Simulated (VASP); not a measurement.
# GdNi: structure and properties in VASP, part 2 of 14

Wanted: the relaxed cell of GdNi and its properties. The start is a cell from a database of measured crystal structures.

VASP 6.6.1, plane waves and PAW; the level of theory is named at each step.

So far: Set-up; Magnetic start: ferromagnetic.

### 2. Magnetic start: ferromagnetic (continued)

Level of this step: PBEsol, DFT+U (Gd f 7 eV, Ni d 3 eV), spin-polarised from a ferromagnetic start; plane waves and PAW (Gd, Ni) (VASP).

Parts of OUTCAR (step 2):

```text
ion  position               nearest neighbor table
   1  0.860  0.140  0.250-   3 2.90   3 2.90   4 2.92   4 2.92   4 2.92   4 2.92   3 2.99
   2  0.140  0.860  0.750-   4 2.90   4 2.90   3 2.92   3 2.92   3 2.92   3 2.92   4 2.99
   3  0.572  0.428  0.250-   4 2.58   4 2.58   1 2.90   1 2.90   2 2.92   2 2.92   2 2.92   2 2.92
                             1 2.99
   4  0.428  0.572  0.750-   3 2.58   3 2.58   2 2.90   2 2.90   1 2.92   1 2.92   1 2.92   1 2.92
                             2 2.99

  LATTYP: Found a base centered orthorhombic cell.
 ALAT       =     3.7780000000
 B/A-ratio  =     2.7435150873
 C/A-ratio  =     1.1172578084

 Subroutine GETGRP returns: Found  8 space group operations
 (whereof  4 operations were pure point group operations)

The static configuration has the point symmetry C_2h.
 The point group associated with its full space group is D_2h.

 Found     39 irreducible k-points:

   k-points           NKPTS =     39   k-points in BZ     NKDIM =     39   number of bands    NBANDS=     46

   dimension x,y,z NGX =    40 NGY =   40 NGZ =   30
   dimension x,y,z NGXF=    80 NGYF=   80 NGZF=   60

   ENCUT  =  450.0 eV  33.07 Ry    5.75 a.u.   9.54  9.54  7.30*2*pi/ulx,y,z

   NELECT =      56.0000    total number of electrons

 k-points in reciprocal lattice and weights: Automatic mesh
   0.00000000  0.00000000  0.00000000       0.006
   0.16666667 -0.00000000  0.00000000       0.022
   0.33333333 -0.00000000  0.00000000       0.022
   0.50000000 -0.00000000  0.00000000       0.011
   0.16666667  0.16666667  0.00000000       0.011
   0.33333333  0.16666667  0.00000000       0.022
   0.50000000  0.16666667  0.00000000       0.022
  -0.33333333  0.16666667  0.00000000       0.022
  -0.16666667  0.16666667  0.00000000       0.011
[...]
-0.33333333  0.33333333  0.40000000       0.022
   0.50000000  0.50000000  0.40000000       0.011

atom =   1  type =  1  l = 3

 onsite density matrix

spin component  1

  0.9906  0.0000  0.0002 -0.0000 -0.0000 -0.0000  0.0000
  0.0000  0.9906 -0.0000  0.0000 -0.0000 -0.0000 -0.0000
  0.0002 -0.0000  0.9905 -0.0000  0.0000  0.0000  0.0000
 -0.0000  0.0000 -0.0000  0.9909 -0.0000 -0.0002  0.0000
 -0.0000 -0.0000  0.0000 -0.0000  0.9904 -0.0000 -0.0000
 -0.0000 -0.0000  0.0000 -0.0002 -0.0000  0.9908  0.0000
  0.0000 -0.0000  0.0000  0.0000 -0.0000  0.0000  0.9906

spin component  2

  0.0022  0.0000  0.0005 -0.0000 -0.0000 -0.0000  0.0000
  0.0000  0.0025  0.0000  0.0000  0.0000 -0.0000 -0.0000
  0.0005  0.0000  0.0020 -0.0000  0.0000  0.0000 -0.0000
 -0.0000  0.0000 -0.0000  0.0021  0.0000 -0.0003  0.0000
 -0.0000  0.0000  0.0000  0.0000  0.0027  0.0000  0.0006
 -0.0000 -0.0000  0.0000 -0.0003  0.0000  0.0029  0.0000
  0.0000 -0.0000 -0.0000  0.0000  0.0006  0.0000  0.0025

 occupancies and eigenvectors

  o =  0.0015  v =  0.0000  0.0000  0.0000  0.0000  0.0000  0.0000  0.0000  0.6175  0.0000 -0.7866  0.0000  0.0000  0.0000 -0.0000      0.0000  0.0000  0.0000  0.0000  0.0000  0.0000  0.0000  0.0000  0.0000  0.0000  0.0000  0.0000  0.0000  0.0000
  o =  0.0019  v =  0.0000  0.0000  0.0000  0.0000  0.0000  0.0000  0.0000 -0.0000  0.0000 -0.0000 -0.9391 -0.0000 -0.3437  0.0000      0.0000  0.0000  0.0000  0.0000  0.0000  0.0000  0.0000  0.0000  0.0000  0.0000  0.0000  0.0000  0.0000  0.0000
  o =  0.0021  v =  0.0000  0.0000  0.0000  0.0000  0.0000  0.0000  0.0000  0.0000  0.0000 -0.0000  0.0000 -0.6424  0.0000  0.7664      0.0000  0.0000  0.0000  0.0000  0.0000  0.0000  0.0000  0.0000  0.0000  0.0000  0.0000  0.0000  0.0000  0.0000
  o =  0.0025  v =  0.0000  0.0000  0.0000  0.0000  0.0000  0.0000  0.0000  0.0000 -1.0000  0.0000 -0.0000 -0.0000  0.0000 -0.0000      0.0000  0.0000  0.0000  0.0000  0.0000  0.0000  0.0000  0.0000  0.0000  0.0000  0.0000  0.0000  0.0000  0.0000
  o =  0.0027  v =  0.0000  0.0000  0.0000  0.0000  0.0000  0.0000  0.0000  0.7866  0.0000  0.6175 -0.0000  0.0000  0.0000  0.0000      0.0000  0.0000  0.0000  0.0000  0.0000  0.0000  0.0000  0.0000  0.0000  0.0000  0.0000  0.0000  0.0000  0.0000
  o =  0.0030  v =  0.0000  0.0000  0.0000  0.0000  0.0000  0.0000  0.0000  0.0000 -0.0000 -0.0000  0.3437 -0.0000 -0.9391 -0.0000      0.0000  0.0000  0.0000  0.0000  0.0000  0.0000  0.0000  0.0000  0.0000  0.0000  0.0000  0.0000  0.0000  0.0000
  o =  0.0032  v =  0.0000  0.0000  0.0000  0.0000  0.0000  0.0000  0.0000  0.0000  0.0000  0.0000 -0.0000 -0.7664  0.0000 -0.6424      0.0000  0.0000  0.0000  0.0000  0.0000  0.0000  0.0000  0.0000  0.0000  0.0000  0.0000  0.0000  0.0000  0.0000
  o =  0.9904  v = -0.5973  0.0000  0.8020 -0.0000 -0.0000 -0.0000  0.0000  0.0000  0.0000  0.0000  0.0000  0.0000  0.0000  0.0000      0.0000  0.0000  0.0000  0.0000  0.0000  0.0000  0.0000  0.0000  0.0000  0.0000  0.0000  0.0000  0.0000  0.0000
  o =  0.9904  v =  0.0000 -0.0000  0.0000 -0.0000  0.9513 -0.0000  0.3084  0.0000  0.0000  0.0000  0.0000  0.0000  0.0000  0.0000      0.0000  0.0000  0.0000  0.0000  0.0000  0.0000  0.0000  0.0000  0.0000  0.0000  0.0000  0.0000  0.0000  0.0000
  o =  0.9906  v =  0.0000 -0.0000 -0.0000  0.0000 -0.3084  0.0000  0.9513  0.0000  0.0000  0.0000  0.0000  0.0000  0.0000  0.0000      0.0000  0.0000  0.0000  0.0000  0.0000  0.0000  0.0000  0.0000  0.0000  0.0000  0.0000  0.0000  0.0000  0.0000
  o =  0.9906  v =  0.0000 -0.0000  0.0000  0.5772  0.0000  0.8166 -0.0000  0.0000  0.0000  0.0000  0.0000  0.0000  0.0000  0.0000      0.0000  0.0000  0.0000  0.0000  0.0000  0.0000  0.0000  0.0000  0.0000  0.0000  0.0000  0.0000  0.0000  0.0000
  o =  0.9906  v =  0.0000 -1.0000  0.0000 -0.0000 -0.0000 -0.0000 -0.0000  0.0000  0.0000  0.0000  0.0000  0.0000  0.0000  0.0000      0.0000  0.0000  0.0000  0.0000  0.0000  0.0000  0.0000  0.0000  0.0000  0.0000  0.0000  0.0000  0.0000  0.0000
  o =  0.9907  v = -0.8020 -0.0000 -0.5973  0.0000  0.0000  0.0000 -0.0000  0.0000  0.0000  0.0000  0.0000  0.0000  0.0000  0.0000      0.0000  0.0000  0.0000  0.0000  0.0000  0.0000  0.0000  0.0000  0.0000  0.0000  0.0000  0.0000  0.0000  0.0000
  o =  0.9911  v =  0.0000 -0.0000  0.0000 -0.8166  0.0000  0.5772  0.0000  0.0000  0.0000  0.0000  0.0000  0.0000  0.0000  0.0000      0.0000  0.0000  0.0000  0.0000  0.0000  0.0000  0.0000  0.0000  0.0000  0.0000  0.0000  0.0000  0.0000  0.0000

atom =   2  type =  1  l = 3

 onsite density matrix

spin component  1

  0.9906  0.0000  0.0002  0.0000 -0.0000 -0.0000  0.0000
  0.0000  0.9906 -0.0000  0.0000 -0.0000 -0.0000 -0.0000
  0.0002 -0.0000  0.9905 -0.0000  0.0000  0.0000  0.0000
  0.0000  0.0000 -0.0000  0.9909 -0.0000 -0.0002  0.0000
 -0.0000 -0.0000  0.0000 -0.0000  0.9904 -0.0000 -0.0000
 -0.0000 -0.0000  0.0000 -0.0002 -0.0000  0.9908  0.0000
[...]
o =  0.8806  v =  0.0000  0.0000  0.0000  0.0000  0.0000  0.0000 -0.0000 -0.6990 -0.0000 -0.7151      0.0000  0.0000  0.0000  0.0000  0.0000  0.0000  0.0000  0.0000  0.0000  0.0000
  o =  0.8912  v =  0.0000  0.0000  0.0000  0.0000  0.0000  0.0000  0.0000 -0.0000  1.0000  0.0000      0.0000  0.0000  0.0000  0.0000  0.0000  0.0000  0.0000  0.0000  0.0000  0.0000

atom =   4  type =  2  l = 2

 onsite density matrix

spin component  1

  0.8624 -0.0000 -0.0000  0.0000 -0.0000
 -0.0000  0.7979  0.0000  0.0000 -0.0000
 -0.0000  0.0000  0.8499  0.0000  0.0182
  0.0000  0.0000  0.0000  0.8716 -0.0000
 -0.0000 -0.0000  0.0182 -0.0000  0.8408

spin component  2

  0.8769 -0.0000 -0.0000 -0.0000  0.0000
 -0.0000  0.8428  0.0000  0.0000  0.0000
 -0.0000  0.0000  0.8615  0.0000  0.0187
 -0.0000  0.0000  0.0000  0.8912 -0.0000
  0.0000  0.0000  0.0187 -0.0000  0.8624

 occupancies and eigenvectors

  o =  0.7979  v =  0.0000 -1.0000 -0.0000 -0.0000 -0.0000  0.0000  0.0000  0.0000  0.0000  0.0000      0.0000  0.0000  0.0000  0.0000  0.0000  0.0000  0.0000  0.0000  0.0000  0.0000
  o =  0.8266  v =  0.0000  0.0000  0.6154 -0.0000 -0.7882  0.0000  0.0000  0.0000  0.0000  0.0000      0.0000  0.0000  0.0000  0.0000  0.0000  0.0000  0.0000  0.0000  0.0000  0.0000
  o =  0.8428  v =  0.0000  0.0000  0.0000  0.0000  0.0000  0.0000 -1.0000 -0.0000 -0.0000  0.0000      0.0000  0.0000  0.0000  0.0000  0.0000  0.0000  0.0000  0.0000  0.0000  0.0000
  o =  0.8433  v =  0.0000  0.0000  0.0000  0.0000  0.0000  0.0000  0.0000 -0.7151  0.0000  0.6990      0.0000  0.0000  0.0000  0.0000  0.0000  0.0000  0.0000  0.0000  0.0000  0.0000
  o =  0.8624  v =  1.0000  0.0000  0.0000  0.0000  0.0000  0.0000  0.0000  0.0000  0.0000  0.0000      0.0000  0.0000  0.0000  0.0000  0.0000  0.0000  0.0000  0.0000  0.0000  0.0000
  o =  0.8641  v =  0.0000  0.0000 -0.7882  0.0000 -0.6154  0.0000  0.0000  0.0000  0.0000  0.0000      0.0000  0.0000  0.0000  0.0000  0.0000  0.0000  0.0000  0.0000  0.0000  0.0000
  o =  0.8716  v =  0.0000 -0.0000  0.0000  1.0000  0.0000  0.0000  0.0000  0.0000  0.0000  0.0000      0.0000  0.0000  0.0000  0.0000  0.0000  0.0000  0.0000  0.0000  0.0000  0.0000
  o =  0.8769  v =  0.0000  0.0000  0.0000  0.0000  0.0000  1.0000  0.0000  0.0000  0.0000  0.0000      0.0000  0.0000  0.0000  0.0000  0.0000  0.0000  0.0000  0.0000  0.0000  0.0000
  o =  0.8806  v =  0.0000  0.0000  0.0000  0.0000  0.0000  0.0000  0.0000  0.6990 -0.0000  0.7151      0.0000  0.0000  0.0000  0.0000  0.0000  0.0000  0.0000  0.0000  0.0000  0.0000
  o =  0.8912  v =  0.0000  0.0000  0.0000  0.0000  0.0000  0.0000 -0.0000  0.0000  1.0000  0.0000      0.0000  0.0000  0.0000  0.0000  0.0000  0.0000  0.0000  0.0000  0.0000  0.0000

 average (electrostatic) potential at core
       1 -40.8820       2 -40.8820       3 -85.2549       4 -85.2549

 E-fermi :   4.6860

 spin component 1
 k-point     1 :       0.0000    0.0000    0.0000
  band No.  band energies     occupation
    ...
     30       2.9973      1.00000
     31       3.1302      1.00000
     32       3.1349      1.00000
     33       3.2902      1.00000
     34       3.5508      1.00000
     35       5.3343     -0.00002
     36       5.5352     -0.00000
     37       5.5378     -0.00000
     38       6.3555     -0.00000
     39       6.6636     -0.00000
    ...

 k-point     2 :       0.1667   -0.0000    0.0000
  band No.  band energies     occupation
    ...
     31       3.0343      1.00000
     32       3.1547      1.00000
     33       3.3601      1.00000
     34       3.4835      1.00000
     35       4.5564      0.94033
     36       5.0344     -0.01675
     37       5.7270     -0.00000
     38       6.3463     -0.00000
     39       6.3576     -0.00000
     40       7.0981     -0.00000
    ...

 k-point     3 :       0.3333   -0.0000    0.0000
  band No.  band energies     occupation
    ...
     32       3.2445      1.00000
     33       3.3599      1.00000
     34       3.4949      1.00000
     35       4.0659      1.00005
     36       4.6275      0.73626
     37       4.8613     -0.00713
     38       6.0815     -0.00000
     39       6.1910     -0.00000
     40       7.3058     -0.00000
     41       7.3940     -0.00000
    ...

 k-point     4 :       0.5000   -0.0000    0.0000
  band No.  band energies     occupation
    ...
     32       3.3080      1.00000
     33       3.3113      1.00000
     34       3.4782      1.00000
     35       4.0278      1.00002
     36       4.2685      1.00596
     37       5.0614     -0.01166
     38       5.1609     -0.00199
     39       6.0978     -0.00000
     40       6.9437     -0.00000
     41       7.9214     -0.00000
    ...

 k-point     5 :       0.1667    0.1667    0.0000
  band No.  band energies     occupation
    ...
     32       3.1470      1.00000
     33       3.3564      1.00000
     34       3.6059      1.00000
     35       3.6529      1.00000
     36       4.5331      0.98043
     37       5.0253     -0.01871
     38       6.3229     -0.00000
     39       6.4632     -0.00000
     40       6.7384     -0.00000
     41       7.6916     -0.00000
    ...

 k-point     6 :       0.3333    0.1667    0.0000
  band No.  band energies     occupation
    ...
     33       3.3659      1.00000
     34       3.4633      1.00000
     35       3.9878      1.00000
     36       4.2283      1.00283
     37       4.4204      1.03403
     38       5.7908     -0.00000
     39       6.3625     -0.00000
     40       7.3246     -0.00000
     41       7.3826     -0.00000
     42       8.3904     -0.00000
    ...

  Total       -2.2602488     -2.4781982     -2.7293547      0.0000000      0.0000000      0.0000000
  in kB      -43.8177651    -48.0429873    -52.9119716      0.0000000      0.0000000      0.0000000
  external PRESSURE =     -48.2575747 kB  Pullay stress =       0.0000000 kB

  energy-cutoff  :      450.00
  volume of cell :       82.65
      direct lattice vectors                 reciprocal lattice vectors
     1.889000000 -5.182500000  0.000000000     0.264690312 -0.096478534  0.000000000
     1.889000000  5.182500000  0.000000000     0.264690312  0.096478534  0.000000000
     0.000000000  0.000000000  4.221000000     0.000000000  0.000000000  0.236910685

 POSITION                                       TOTAL-FORCE (eV/Angst)
 -----------------------------------------------------------------------------------
      1.88900     -3.73140      1.05525         0.000000     -0.273240     -0.000000
      1.88900      3.73140      3.16575         0.000000      0.273240     -0.000000
      1.88900     -0.74628      1.05525         0.000000      0.110363      0.000000
      1.88900      0.74628      3.16575         0.000000     -0.110363      0.000000
 -----------------------------------------------------------------------------------
    total drift:                                0.000000     -0.000000      0.000000

  FREE ENERGIE OF THE ION-ELECTRON SYSTEM (eV)
  ---------------------------------------------------
  free  energy   TOTEN  =       -33.1774609768 eV

  energy  without entropy=      -33.1809713560  energy(sigma->0) =      -33.17863110

 total charge
# of ion       s       p       d       f       tot
--------------------------------------------------
    1        2.066   5.578   0.573   6.945  15.162
    2        2.066   5.578   0.573   6.945  15.162
    3        0.558   0.278   8.530   0.000   9.366
    4        0.558   0.278   8.530   0.000   9.366
--------------------------------------------------
tot          5.247  11.712  18.205  13.890  49.055

 magnetization (x)
# of ion       s       p       d       f       tot
--------------------------------------------------
    1        0.006  -0.058   0.154   6.912   7.014
    2        0.006  -0.058   0.154   6.912   7.014
    3       -0.004   0.046  -0.113   0.000  -0.071
    4       -0.004   0.046  -0.113   0.000  -0.071
--------------------------------------------------
tot          0.004  -0.024   0.082  13.825  13.886

[... 6 further parts left out ...]
```

The k-mesh is coarse for a metal. A U on the itinerant d states of such a compound is hard to justify; it moves the bands at the Fermi level and favours large moments. The PAW data sets were made with PBE, which is usual practice but a small mismatch for other functionals. At this level the cell is under a tension of 4.8 GPa, so at these settings it is away from equilibrium.

This step gave:

- SCF cycles: 22
- electrons: 56
- bands: 46
- irreducible k-points: 39
- symmetry operations: 8
- free energy (TOTEN): -33.18 eV
- energy at zero smearing: -33.18 eV
- Fermi energy: 4.686 eV
- pressure: -4.826 GPa
- moment of the cell, from the last line of the log: 14.86 μB
- metallic, judged on the points sampled: yes

Spin moment in the PAW sphere by atom:

| atom | spin moment in the PAW sphere (μB) |
| --- | --- |
| Gd1 | 7.01 |
| Gd2 | 7.01 |
| Ni3 | -0.07 |
| Ni4 | -0.07 |

Force by atom:

| atom | x (eV/Å) | y (eV/Å) | z (eV/Å) | size |
| --- | --- | --- | --- | --- |
| Gd1 | 0.000 | -0.273 | 0.000 | 0.273 |
| Gd2 | 0.000 | 0.273 | 0.000 | 0.273 |
| Ni3 | 0.000 | 0.110 | 0.000 | 0.110 |
| Ni4 | 0.000 | -0.110 | 0.000 | 0.110 |

The run ends ferromagnetic with a largest moment of 7.01 μB, and the mesh shows no gap.

Wall times in the study that this comes from, which may hold more runs than are used here (VASP, GdNi, cutoff 450 eV), all on 8 MPI ranks of Intel Xeon 6975P-C (Granite Rapids), shared host:

| run | level | atoms | k-mesh | runs | wall time |
| --- | --- | --- | --- | --- | --- |
| SCF | PBEsol+U, spin-polarised | 4 | 6×6×5 | 3 | 53 s to 2.2 min each |
| SCF | PBEsol+U, spin-polarised | 8 | 6×6×3 | 1 | 8 min |
| SCF | PBEsol+U, spin-polarised | 8 | 6×6×6 | 1 | 10 min |
| SCF | PBEsol+U, spin-polarised | 8 | 6×6×5 | 1 | 6 min |
| cell relaxation | PBEsol+U, spin-polarised | 4 | 6×6×5 | 2 | 2.3 to 11 min each |
| SCF and bands | PBEsol+U, spin-polarised | 4 | 6×6×5 | 1 | 3.2 min |
| SCF and DOS | PBEsol+U, spin-polarised | 4 | 8×8×7 | 1 | 2.3 min |
| SCF and bands | PBEsol+U, spin-orbit | 4 | 5×5×4 | 1 | 23 min |
| SCF and field gradients | PBEsol+U, spin-polarised | 4 | 6×6×5 | 1 | 46 s |
| SCF and optical response | PBEsol+U, spin-polarised | 4 | 8×8×7 | 1 | 2.4 min |

(Part 2 of 14 ends here.)

[Lines on the potential files, build, host, timing and source positions are cut from VASP's logs without a mark.]

[Logs are printed without paths, hosts, clocks, repeated set-up lines and the standing remarks that a program may print on its own settings, such as how far it seeks lower states.]

[Hosts, paths, dates, database ids (printed as entryN), source tags and the programs' standing remarks are cut or masked in the printed files.]

[A measured line is paired with the nearest computed mode of its activity, which favours agreement.]

[In band tables of VASP the shares of atoms and orbitals are scaled to a sum of 1 inside the atoms' spheres.]
